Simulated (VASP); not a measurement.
# HfCo (Pm-3m) in VASP: a series of runs, part 2 of 2

VASP 6.6.1. The steps go on from the part before.

**3. Relaxation of cell and atoms, PBEsol, collinear spin, typed start**

This run uses another cell than the first one, of 15.84 Å³/atom, 1.047 times its volume.

INCAR reads:

```
SYSTEM = HfCo
PREC = Accurate ; ENCUT = 600
EDIFF = 1E-6 ; ISMEAR = -1
SIGMA = 0.1 ; LREAL = .FALSE.
LASPH = .TRUE. ; NELM = 150
ALGO = Normal ; ISIF = 3
LWAVE = .FALSE. ; LCHARG = .FALSE.
ISPIN = 2 ; MAGMOM = 0 1.8
LORBIT = 11 ; LMAXMIX = 4
GGA = PS ; IBRION = 2
NSW = 60 ; EDIFFG = -0.02
```

KPOINTS reads:

```
regular mesh
0
G
  7 7 7
  0 0 0
```

POSCAR reads:

```
HfCo
1.0
    3.1640000000      0.0000000000      0.0000000000
    0.0000000000      3.1640000000      0.0000000000
    0.0000000000      0.0000000000      3.1640000000
Hf Co
1 1
Direct
    0.5000000000      0.5000000000      0.5000000000
    0.0000000000      0.0000000000      0.0000000000
```

Potentials or basis: VASP PAW PBE potentials, release 64 (Hf_pv, Co).

Run with:

```bash
$ cat potpaw_PBE.64/Hf_pv/POTCAR potpaw_PBE.64/Co/POTCAR > POTCAR
$ mpirun -np 1 vasp_std > vasp.out
```

OUTCAR:

```text
SYSTEM = HfCo
   PREC = Accurate
   ENCUT = 600
   EDIFF = 1E-6
   ISMEAR = -1
   LREAL = .FALSE.
   LASPH = .TRUE.
   NELM = 150
   ISIF = 3
   ISPIN = 2
   LORBIT = 11
   GGA = PS
   IBRION = 2
   NSW = 60
   EDIFFG = -0.02

 ion  position               nearest neighbor table
   1  0.500  0.500  0.500-   2 2.74   2 2.74   2 2.74   2 2.74   2 2.74   2 2.74   2 2.74   2 2.74

   2  0.000  0.000  0.000-   1 2.74   1 2.74   1 2.74   1 2.74   1 2.74   1 2.74   1 2.74   1 2.74

  LATTYP: Found a simple cubic cell.
 ALAT       =     3.1640000000

  Lattice vectors:

 A1 = (   3.1640000000,   0.0000000000,   0.0000000000)
 A2 = (   0.0000000000,   3.1640000000,   0.0000000000)
 A3 = (   0.0000000000,   0.0000000000,   3.1640000000)

Analysis of symmetry for initial positions (statically):
=====================================================================
 Subroutine PRICEL returns:
[... 644 lines left out ...]
      8       5.5940      1.00000
      9       5.5940      1.00000
     10       7.3328      0.83402
     11       7.3328      0.83400
     12      13.2957      0.00000
     13      13.3223      0.00000
     14      13.3223      0.00000
 Fermi energy:         7.4942148616

 spin component 2

 k-point     1 :       0.0000    0.0000    0.0000
  band No.  band energies     occupation
      1     -22.7504      1.00000
      2     -22.7504      1.00000
      3     -22.7504      1.00000
      4      -0.9148      1.00000
      5       3.3051      1.00000
      6       3.3051      1.00000
      7       5.7973      1.00000
      8       5.7973      1.00000
      9       5.7973      1.00000
     10       8.3978      0.00012
     11       8.3978      0.00012
     12      13.0251      0.00000
     13      13.0251      0.00000
     14      13.0251      0.00000
[... 350 lines left out ...]
  FREE ENERGIE OF THE ION-ELECTRON SYSTEM (eV)
  ---------------------------------------------------
  free  energy   TOTEN  =       -19.0898302637 eV

  energy  without entropy=      -19.0271444231  energy(sigma->0) =      -19.05848734

 reached required accuracy - stopping structural energy minimisation

 total charge

# of ion       s       p       d       tot
------------------------------------------
    1        0.409   6.538   1.619   8.567
    2        0.530   0.438   7.385   8.353
--------------------------------------------------
tot          0.939   6.977   9.004  16.920

 magnetization (x)

# of ion       s       p       d       tot
------------------------------------------
    1        0.001   0.019   0.035   0.054
    2       -0.025  -0.000  -0.583  -0.608
--------------------------------------------------
tot         -0.024   0.018  -0.548  -0.554
```

OSZICAR:

```text
N       E                     dE             d eps       ncg     rms          rms(c)
DAV:   1     0.857452201511E+02    0.85745E+02   -0.10182E+04  1120   0.159E+03
DAV:   2    -0.160358455470E+02   -0.10178E+03   -0.97433E+02  1186   0.321E+02
[... 56 lines left out ...]
DAV:   2    -0.190979661699E+02   -0.73497E-02   -0.32293E-02  1332   0.293E+00    0.154E+00
DAV:   3    -0.190898629499E+02    0.81032E-02   -0.21649E-02  1318   0.247E+00    0.108E-01
DAV:   4    -0.190898328723E+02    0.30078E-04   -0.57954E-04  1318   0.260E-01    0.514E-02
DAV:   5    -0.190898322429E+02    0.62936E-06   -0.11794E-05  1530   0.366E-02    0.476E-02
DAV:   6    -0.190898302752E+02    0.19677E-05   -0.19029E-06   602   0.146E-02    0.222E-02
DAV:   7    -0.190898302637E+02    0.11568E-07   -0.10573E-06   598   0.902E-03
   4 F= -.19089830E+02 E0= -.19058487E+02  d E =-.434803E-01  mag=    -0.5385
```

Wall time 1.9 min (1 thread of AMD EPYC 9R45 (Zen 5), shared host); peak memory 0.16 GiB.

Results:

| Quantity | Value |
| --- | --- |
| Free energy | -19.0898 eV |
| Relaxed volume | 15.03 Å³/atom |
| Relaxed cell | a = 3.109 Å, b = 3.109 Å, c = 3.109 Å, α = 90.00°, β = 90.00°, γ = 90.00° |
| Space group after relaxing (to 0.05 Å) | Pm-3m (No. 221) |
| Energy gained by relaxing | 21.7 meV/atom |
| Ionic steps | 4 |
| Pressure after relaxing | 0.0 GPa |
| Band gap on the k mesh | none (metal or under the smearing width) |
| Net moment | -0.54 μB per cell |
| Site moments | Hf +0.05; Co -0.61 μB |
| Valence electrons inside the program's atomic spheres | Hf 8.57; Co 8.35 |

The path:
```csv
step,energy change (eV),largest force (eV/Å),pressure (GPa),volume (Å³)
1,0.0000,0.0000,-8.57,31.67
2,0.0474,0.0000,14.26,27.95
3,-0.0434,0.0000,-0.32,30.11
4,-0.0435,0.0000,-0.01,30.06
```

Final structure:
```yaml
crystal:
  lattice:
    - [3.10936, 0.00000, 0.00000]
    - [0.00000, 3.10936, 0.00000]
    - [0.00000, 0.00000, 3.10936]
  atoms:
    - { symbol: Hf, position: [0.50000, 0.50000, 0.50000] }
    - { symbol: Co, position: [0.00000, 0.00000, 0.00000] }
```

Caveat: the PAW data sets were made with another functional, which shifts forces and pressure a little. Spin-orbit coupling is left out, which matters for the levels of Hf.
